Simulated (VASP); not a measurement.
# NiTe2 (P-3m1) in VASP: single point with PBE

Aim: the single point of NiTe2 with PBE.

Program: VASP 6.6.1. These are calculated values, not measurements. Logs are shortened: lines on timing, memory, paths and dates and some standing lists are left out, and cuts for length are marked.

## Step 1: The crystal as given

It takes space group P-3m1 (No. 164, trigonal). The conventional cell has a = 3.892 Å, b = 3.892 Å, c = 5.326 Å, α = 90.00°, β = 90.00°, γ = 120.00°. Around Ni (site symmetry -3m) lie 6 Te at 2.60 Å. Te (site symmetry 3m) has 3 Ni at 2.60 Å as nearest neighbours.

The cell is a database's computed one.

## Step 2: Single point, PBE

Input file INCAR:

```
ALGO = Fast
EDIFF = 1E-6
ENCUT = 520
GGA = PE
ISIF = 2
ISMEAR = 0
LASPH = T
LCHARG = F
LREAL = F
LWAVE = F
NBANDS = 18
NELM = 100
PREC = Accurate
SIGMA = 0.1
```

Input file KPOINTS:

```
k-points
0
Gamma
  15 15 10
```

Input file POSCAR:

```
NiTe2
1.0
    3.8922532299      0.0000000029      0.0000000000
   -1.9461266175      3.3707901736      0.0000000000
    0.0000000000      0.0000000000      5.3258280210
Ni Te
1 2
Direct
    0.0000000000      0.0000000000      0.0000000000
    0.3333333333      0.6666666667      0.2451900649
    0.6666666667      0.3333333333      0.7548099351
```

Potentials or basis: VASP PAW PBE potentials, release 64 (Ni, Te).

Command:

```console
$ cat potpaw_PBE.64/Ni/POTCAR potpaw_PBE.64/Te/POTCAR > POTCAR
$ mpirun -np 1 vasp_std > vasp.out
```

OUTCAR:

```text
EDIFF = 1E-6
   ENCUT = 520
   GGA = PE
   ISIF = 2
   ISMEAR = 0
   LASPH = T
   LREAL = F
   NELM = 100
   PREC = Accurate

 ion  position               nearest neighbor table
   1  0.000  0.000  0.000-   2 2.60   3 2.60   3 2.60   2 2.60   3 2.60   2 2.60
   2  0.333  0.667  0.245-   1 2.60   1 2.60   1 2.60   3 3.45   3 3.45   3 3.45   3 3.52   3 3.52
                             3 3.52
   3  0.667  0.333  0.755-   1 2.60   1 2.60   1 2.60   2 3.45   2 3.45   2 3.45   2 3.52   2 3.52
                             2 3.52

  LATTYP: Found a hexagonal cell.
 ALAT       =     3.8922532299
 C/A-ratio  =     1.3683148825

  Lattice vectors:

 A1 = (   3.8922532299,   0.0000000029,   0.0000000000)
 A2 = (  -1.9461266175,   3.3707901736,   0.0000000000)
 A3 = (   0.0000000000,   0.0000000000,   5.3258280210)

Analysis of symmetry for initial positions (statically):
=====================================================================
 Subroutine PRICEL returns:
 Original cell was already a primitive cell.

 Routine SETGRP: Setting up the symmetry group for a
 hexagonal supercell.

 Subroutine GETGRP returns: Found 12 space group operations
 (whereof 12 operations were pure point group operations)
 out of a pool of 24 trial point group operations.

The static configuration has the point symmetry D_3d.

Analysis of symmetry for dynamics (positions and initial velocities):
=====================================================================
 Subroutine PRICEL returns:
 Original cell was already a primitive cell.

 Routine SETGRP: Setting up the symmetry group for a
 hexagonal supercell.

 Subroutine GETGRP returns: Found 12 space group operations
 (whereof 12 operations were pure point group operations)
 out of a pool of 24 trial point group operations.

The dynamic configuration has the point symmetry D_3d.

 Subroutine INISYM returns: Found 12 space group operations
 (whereof 12 operations are pure point group operations),
 and found     1 'primitive' translations

----------------------------------------------------------------------------------------

                                     Primitive cell

  volume of cell :      69.8747

  direct lattice vectors                    reciprocal lattice vectors
     3.892253230  0.000000003  0.000000000     0.256920591  0.148333173  0.000000000
    -1.946126618  3.370790174  0.000000000    -0.000000000  0.296666345  0.000000000
     0.000000000  0.000000000  5.325828021     0.000000000  0.000000000  0.187764230

  length of vectors
[... 87 lines left out ...]
   NSW    =      0    number of steps for IOM
   IBRION =     -1    ionic relax: 0-MD 1-quasi-New 2-CG
   NFREE  =      0    steps in history (QN), initial steepest desc. (CG)
   ISIF   =      2    stress and relaxation
   ISYM   =      2    0-nonsym 1-usesym 2-fastsym
   POTIM  = 0.5000    time-step for ionic-motion
   TEBEG  =    0.0;   TEEND  =   0.0 temperature during run
   PSTRESS=    0.0 pullay stress
   NELECT =      22.0000    total number of electrons
   NUPDOWN=      -1.0000    fix difference up-down
   EMIN   =  10.00;   EMAX   =-10.00  energy-range for DOS
   EFERMI =   0.00;   METHOD = LEGACY
   ISMEAR =     0;   SIGMA  =   0.10  broadening in eV -4-tet -1-fermi 0-gaus
   EFERMI_NEDOS =   21; number of points for ismear=-14 and -15
   IALGO  =     68    algorithm
   IMIX   =      4    mixing-type and parameters
     AMIX     =   0.40;   BMIX     =  1.00
     AMIX_MAG =   1.60;   BMIX_MAG =  1.00
  volume/ion in A,a.u.               =      23.29       157.18
  Fermi-wavevector in a.u.,A,eV,Ry     =   1.113719  2.104624 16.876267  1.240371
  Thomas-Fermi vector in A             =   2.250307
   LORBIT       =      0    0 simple, 1 ext, 2 COOP (PROOUT), +10 PAW based schemes
   GGA     = PE    functional components
   LHFCALC =     F    Hartree Fock is set to
   AEXX    =    0.0000 exact exchange contribution
   IVDW    =     0    specifies the selected vdW correction
   LEPSILON=     F    determine dielectric tensor
   LRPA    =     F    only Hartree local field effects (RPA)
 non-spin polarized calculation
 RMM-DIIS sequential band-by-band and
 Gauss-broadening in eV      SIGMA  =   0.10
  energy-cutoff  :      520.00
  volume of cell :       69.87
 maximum number of plane-waves:      1926
 NGX is ok and might be reduce to    30
   NGX = 15   NGY = 15   NGZ = 19

 number of electron      21.9999991 magnetization

 Free energy of the ion-electron system (eV)
  ---------------------------------------------------
  ext. energy  EPLUGINS =         0.00000000
  ---------------------------------------------------
  free energy    TOTEN  =       -12.43415485 eV

  energy without entropy =      -12.42630731  energy(sigma->0) =      -12.43023108

 E-fermi :   7.8332     XC(G=0): -10.3092

 val. band max:        7.8217935142   @ k =   0.2667   0.2667   0.2000
 cond. band min:       7.8422135020   @ k =  -0.0667   0.3333   0.3000
 fundamental gap:      0.0204199878
 Fermi energy:         7.8331794151

 k-point     1 :       0.0000    0.0000    0.0000
  band No.  band energies     occupation
      1      -5.8131      2.00000
      2      -2.5977      2.00000
      3       1.9162      2.00000
      4       4.2348      2.00000
      5       4.2348      2.00000
      6       5.6934      2.00000
[... 481 lines left out ...]
      5       3.9872      2.00000
      6       4.4878      2.00000
[... 10 lines left out ...]
     17      16.8198      0.00000
     18      17.2580      0.00000

 [... further k-points ...]

------------------------ aborting loop because EDIFF is reached ----------------------------------------

  FORCE on cell =-STRESS in cart. coord.  units (eV):
  Direction    XX          YY          ZZ          XY          YZ          ZX
  --------------------------------------------------------------------------------------
  -------------------------------------------------------------------------------------
  Total       -0.0628969     -0.0628969     -0.0788281      0.0000000      0.0000000     -0.0000000
  in kB       -1.4421815     -1.4421815     -1.8074723      0.0000000      0.0000000     -0.0000000
  external PRESSURE =      -1.5639451 kB  Pullay stress =       0.0000000 kB

 VOLUME and BASIS-vectors are now :
 -----------------------------------------------------------------------------
  energy-cutoff  :      520.00
  volume of cell :       69.87
      direct lattice vectors                 reciprocal lattice vectors
     3.892253230  0.000000003  0.000000000     0.256920591  0.148333173  0.000000000
    -1.946126618  3.370790174  0.000000000    -0.000000000  0.296666345  0.000000000
     0.000000000  0.000000000  5.325828021     0.000000000  0.000000000  0.187764230

 POSITION                                       TOTAL-FORCE (eV/Angst)
 -----------------------------------------------------------------------------------
      0.00000      0.00000      0.00000         0.000000     -0.000000      0.000000
     -0.00000      2.24719      1.30584        -0.000000      0.000000      0.010869
      1.94613      1.12360      4.01999         0.000000     -0.000000     -0.010869
 -----------------------------------------------------------------------------------
    total drift:                               -0.000000     -0.000000      0.000000

  FREE ENERGIE OF THE ION-ELECTRON SYSTEM (eV)
  ---------------------------------------------------
  free  energy   TOTEN  =       -12.4341548497 eV

  energy  without entropy=      -12.4263073074  energy(sigma->0) =      -12.43023108
```

OSZICAR:

```text
N       E                     dE             d eps       ncg     rms          rms(c)
DAV:   1     0.113871133455E+03    0.11387E+03   -0.89970E+03  8576   0.112E+03
[... 13 lines left out ...]
RMM:  15    -0.124341794250E+02   -0.23496E-05   -0.28504E-05 10361   0.373E-02    0.801E-02
RMM:  16    -0.124341650372E+02    0.14388E-04   -0.74802E-06  9569   0.221E-02    0.498E-02
RMM:  17    -0.124341595647E+02    0.54725E-05   -0.35988E-06  8545   0.160E-02    0.405E-02
RMM:  18    -0.124341583546E+02    0.12101E-05   -0.12697E-06  6006   0.793E-03    0.351E-02
RMM:  19    -0.124341565824E+02    0.17722E-05   -0.41710E-07  5529   0.462E-03    0.202E-02
RMM:  20    -0.124341548457E+02    0.17367E-05   -0.12768E-06  5522   0.109E-02    0.744E-03
RMM:  21    -0.124341548497E+02   -0.40641E-08   -0.16440E-07  5166   0.423E-03
   1 F= -.12434155E+02 E0= -.12430231E+02  d E =-.784754E-02
```

stdout:

```text
POSCAR found type information on POSCAR NiTe
 POSCAR found :  2 types and       3 ions
 scaLAPACK will be used
 LDA part: xc-table for (Slater+PW92), standard interpolation
 POSCAR, INCAR and KPOINTS ok, starting setup
 FFT: planning ... GRIDC
 FFT: planning ... GRID_SOFT
 FFT: planning ... GRID
 WAVECAR not read
 entering main loop
```

Wall time 7.8 min (1 thread of Intel Xeon Platinum 8488C (Sapphire Rapids), shared host); peak memory 0.41 GiB.

What came out:

```
Free energy            : -12.4342 eV
Pressure               : -0.2 GPa
Largest force          : 0.011 eV/Å
Band gap on the k mesh : none (metal or under the smearing width)
```

Forces in eV/Å, atoms in the order of the input:
```
Ni   0.000  0.000  0.000
Te   0.000  0.000  0.011
Te   0.000  0.000 -0.011
```

Levels at points of the mesh, in eV from the Fermi level:
```csv
k point,band 7,band 8,band 9,band 10,band 11,band 12,band 13,band 14,band 15,band 16
"(0.00, 0.00, 0.00)",-2.14,-1.66,0.20,0.20,0.89,0.89,2.14,3.56,5.28,6.30
"(0.00, 0.00, 0.50)",-2.15,-1.72,-0.83,-0.28,-0.28,1.53,1.53,4.52,5.32,5.32
```
